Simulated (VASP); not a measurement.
# NbRu (P4/mmm) in VASP: further runs, part 2 of 2

VASP 6.6.1. Earlier steps stand in the parts before.

## 4. Single point, PBEsol (strain -0.050 along x and y, +0.025 along z)

Input file INCAR:

```
SYSTEM = NbRu
PREC     = Accurate       ! precision mode
ENCUT    = 520            ! plane-wave cutoff, eV
EDIFF    = 1E-6           ! SCF threshold, eV
ISMEAR   = 0              ! smearing method
SIGMA    = 0.15           ! smearing width, eV
LREAL    = .False.        ! projectors in reciprocal space
LASPH    = .True.         ! aspherical terms in the spheres
NELM     = 80             ! most SCF steps
ALGO     = Fast           ! electronic algorithm
ISIF     = 2              ! what is computed and relaxed
LWAVE    = .False.        ! write WAVECAR
LCHARG   = .False.        ! write CHGCAR
GGA      = PS             ! functional
NBANDS   = 20             ! bands
```

Input file KPOINTS:

```
Automatic mesh
0
Gamma
  16 16 16
  0 0 0
```

Input file POSCAR:

```
NbRu
1.0
    3.0248000000      0.0000000000      0.0000000000
    0.0000000000      3.0248000000      0.0000000000
    0.0000000000      0.0000000000      3.2636000000
Nb Ru
1 1
Direct
    0.0000000000      0.0000000000      0.0000000000
    0.5000000000      0.5000000000      0.5000000000
```

Potentials or basis: VASP PAW PBE potentials, release 64 (Nb_sv, Ru_pv).

On the command line:

```bash
$ cat potpaw_PBE.64/Nb_sv/POTCAR potpaw_PBE.64/Ru_pv/POTCAR > POTCAR
$ mpirun -np 1 vasp_std > vasp.out
```

OUTCAR:

```text
SYSTEM = NbRu
   PREC = Accurate
   ENCUT = 520
   EDIFF = 1E-6
   ISMEAR = 0
   LREAL = .False.
   LASPH = .True.
   NELM = 80
   ISIF = 2
   GGA = PS

 ion  position               nearest neighbor table
   1  0.000  0.000  0.000-   2 2.69   2 2.69   2 2.69   2 2.69   2 2.69   2 2.69   2 2.69   2 2.69

   2  0.500  0.500  0.500-   1 2.69   1 2.69   1 2.69   1 2.69   1 2.69   1 2.69   1 2.69   1 2.69

  LATTYP: Found a simple tetragonal cell.
 ALAT       =     3.0248000000
 C/A-ratio  =     1.0789473684

  Lattice vectors:

 A1 = (   3.0248000000,   0.0000000000,   0.0000000000)
 A2 = (   0.0000000000,   3.0248000000,   0.0000000000)
 A3 = (   0.0000000000,   0.0000000000,   3.2636000000)

Analysis of symmetry for initial positions (statically):
=====================================================================
 Subroutine PRICEL returns:
 Original cell was already a primitive cell.

 Routine SETGRP: Setting up the symmetry group for a
 simple tetragonal supercell.

 Subroutine GETGRP returns: Found 16 space group operations
 (whereof 16 operations were pure point group operations)
 out of a pool of 16 trial point group operations.

The static configuration has the point symmetry D_4h.
[... 160 lines left out ...]

  energy without entropy =      -21.42185686  energy(sigma->0) =      -21.43441187

 E-fermi :  13.3427     XC(G=0): -13.6746

 val. band max:       13.3423840882   @ k =   0.3125   0.0625   0.2500
 cond. band min:      13.3440348310   @ k =   0.5000   0.0000   0.0000
 fundamental gap:      0.0016507428
 Fermi energy:        13.3427253145

 k-point     1 :       0.0000    0.0000    0.0000
  band No.  band energies     occupation
      1     -41.9673      2.00000
      2     -29.6810      2.00000
      3     -29.6318      2.00000
      4     -29.6318      2.00000
      5     -17.9130      2.00000
      6     -17.7764      2.00000
[... 541 lines left out ...]
     19      18.6292      0.00000
     20      23.7668      0.00000

 [... further k-points ...]

------------------------ aborting loop because EDIFF is reached ----------------------------------------

  FORCE on cell =-STRESS in cart. coord.  units (eV):
  Direction    XX          YY          ZZ          XY          YZ          ZX
  --------------------------------------------------------------------------------------
  -------------------------------------------------------------------------------------
  Total        1.5360625      1.5360625      2.2911577      0.0000000     -0.0000000     -0.0000000
  in kB       82.4193584     82.4193584    122.9349340      0.0000000     -0.0000000     -0.0000000
  external PRESSURE =      95.9245502 kB  Pullay stress =       0.0000000 kB

 VOLUME and BASIS-vectors are now :
 -----------------------------------------------------------------------------
  energy-cutoff  :      520.00
  volume of cell :       29.86
      direct lattice vectors                 reciprocal lattice vectors
     3.024800000  0.000000000  0.000000000     0.330600370  0.000000000  0.000000000
     0.000000000  3.024800000  0.000000000     0.000000000  0.330600370  0.000000000
     0.000000000  0.000000000  3.263600000     0.000000000  0.000000000  0.306410099

 POSITION                                       TOTAL-FORCE (eV/Angst)
 -----------------------------------------------------------------------------------
      0.00000      0.00000      0.00000         0.000000      0.000000      0.000000
      1.51240      1.51240      1.63180         0.000000      0.000000      0.000000
 -----------------------------------------------------------------------------------
    total drift:                                0.000000      0.000000     -0.000000

  FREE ENERGIE OF THE ION-ELECTRON SYSTEM (eV)
  ---------------------------------------------------
  free  energy   TOTEN  =       -21.4469668776 eV

  energy  without entropy=      -21.4218568573  energy(sigma->0) =      -21.43441187
```

OSZICAR:

```text
N       E                     dE             d eps       ncg     rms          rms(c)
DAV:   1     0.295225169949E+03    0.29523E+03   -0.15867E+04 16208   0.144E+03
DAV:   2    -0.117830925831E+02   -0.30701E+03   -0.30010E+03 17600   0.508E+02
DAV:   3    -0.222012826783E+02   -0.10418E+02   -0.10015E+02 24680   0.870E+01
[... 14 lines left out ...]
RMM:  18    -0.214469605897E+02   -0.46865E-05   -0.43394E-05 22953   0.327E-02    0.884E-03
RMM:  19    -0.214469636339E+02   -0.30442E-05   -0.26487E-05 19355   0.252E-02    0.359E-03
RMM:  20    -0.214469653042E+02   -0.16704E-05   -0.14387E-05 16580   0.188E-02    0.240E-03
RMM:  21    -0.214469663347E+02   -0.10304E-05   -0.90073E-06 15205   0.140E-02    0.220E-03
RMM:  22    -0.214469668776E+02   -0.54290E-06   -0.53791E-06 14113   0.107E-02
   1 F= -.21446967E+02 E0= -.21434412E+02  d E =-.251100E-01
```

stdout:

```text
POSCAR found type information on POSCAR NbRu
 POSCAR found :  2 types and       2 ions
 scaLAPACK will be used
 -----------------------------------------------------------------------------
|                                                                             |
|                                                                             |
|     You enforced a specific xc type in the INCAR file but a different       |
|     I HOPE YOU KNOW WHAT YOU ARE DOING!                                     |
|                                                                             |
 -----------------------------------------------------------------------------

 LDA part: xc-table for (Slater+PW92), standard interpolation
 POSCAR, INCAR and KPOINTS ok, starting setup
 FFT: planning ... GRIDC
 FFT: planning ... GRID_SOFT
 FFT: planning ... GRID
 WAVECAR not read
 entering main loop
WARNING in EDDRMM: call to ZHEGV failed, returncode =   8  4      8
WARNING in EDDRMM: call to ZHEGV failed, returncode =   8  4     15
WARNING in EDDRMM: call to ZHEGV failed, returncode =   6  3     18
WARNING in EDDRMM: call to ZHEGV failed, returncode =   6  3     15
WARNING in EDDRMM: call to ZHEGV failed, returncode =   6  3     19
WARNING in EDDRMM: call to ZHEGV failed, returncode =   6  3     17
WARNING in EDDRMM: call to ZHEGV failed, returncode =   6  3     16
WARNING in EDDRMM: call to ZHEGV failed, returncode =   6  3      8
WARNING in EDDRMM: call to ZHEGV failed, returncode =   8  4      9
WARNING in EDDRMM: call to ZHEGV failed, returncode =   6  3     13
```

Wall time 99 s (1 thread of Intel Xeon 6975P-C (Granite Rapids), shared host); peak memory 0.33 GiB.

Results:

```
Free energy            : -21.4470 eV
Pressure               : 9.6 GPa
Band gap on the k mesh : zero (an odd number of electrons rules out a gap without spin polarisation)
```

Stress tensor (GPa, compression positive):
```
 8.24  0.00  0.00
 0.00  8.24  0.00
 0.00  0.00 12.29
```

Levels at points of the mesh, in eV from the Fermi level:
```
           k point  band 10  band 11  band 12  band 13  band 14  band 15  band 16  band 17
(0.00, 0.00, 0.00)    -6.05    -2.53    -2.53    -1.84     0.45     1.49     3.82     3.97
(0.50, 0.00, 0.00)    -3.90    -2.56    -2.42    -2.13    -1.31    -0.78     0.00     1.80
(0.50, 0.50, 0.00)    -4.70    -4.70     0.20     0.90     1.80     1.80     2.40     4.12
(0.00, 0.00, 0.50)    -4.18    -2.76    -1.97    -1.97    -0.99     0.25     0.25     0.51
(0.50, 0.00, 0.50)    -3.87    -3.85    -0.66     0.43     1.05     1.14     1.28     3.60
(0.50, 0.50, 0.50)    -3.40    -3.33    -2.83    -2.83    -0.26     0.25     3.42     4.22
```

Caveat: the cell differs from its parent crystal (strain -0.050 along x and y, +0.025 along z); the cell stands under pressure; the PAW data sets were made with another functional, which shifts forces and pressure a little.

## 5. Summary

```csv
cell,further INCAR settings,gap on the mesh (eV),pressure (GPa)
"a = 3.025, b = 3.025, c = 3.184 Å, 2 atoms",ALGO = Fast; EDIFF = 1e-07; NBANDS = 20,none,17.2
"a = 3.104, b = 3.104, c = 3.025 Å, 2 atoms",ALGO = Fast; EDIFF = 1e-06; NBANDS = 20,none,17.0
"a = 3.025, b = 3.025, c = 3.264 Å, 2 atoms",ALGO = Fast; EDIFF = 1e-06; NBANDS = 20,none,9.6
```

Alike in all rows: task single point; level PBEsol; potentials or basis VASP PAW PBE potentials, release 64 (Nb_sv, Ru_pv); no spin polarisation; k mesh 16 × 16 × 16; cutoff (eV) 520; smearing gaussian 0.15 eV.

Caveats: the cell stands under pressure; the PAW data sets were made with another functional, which shifts forces and pressure a little.

Total energies depend on the potentials used, so only differences within one code and one set of settings carry meaning.
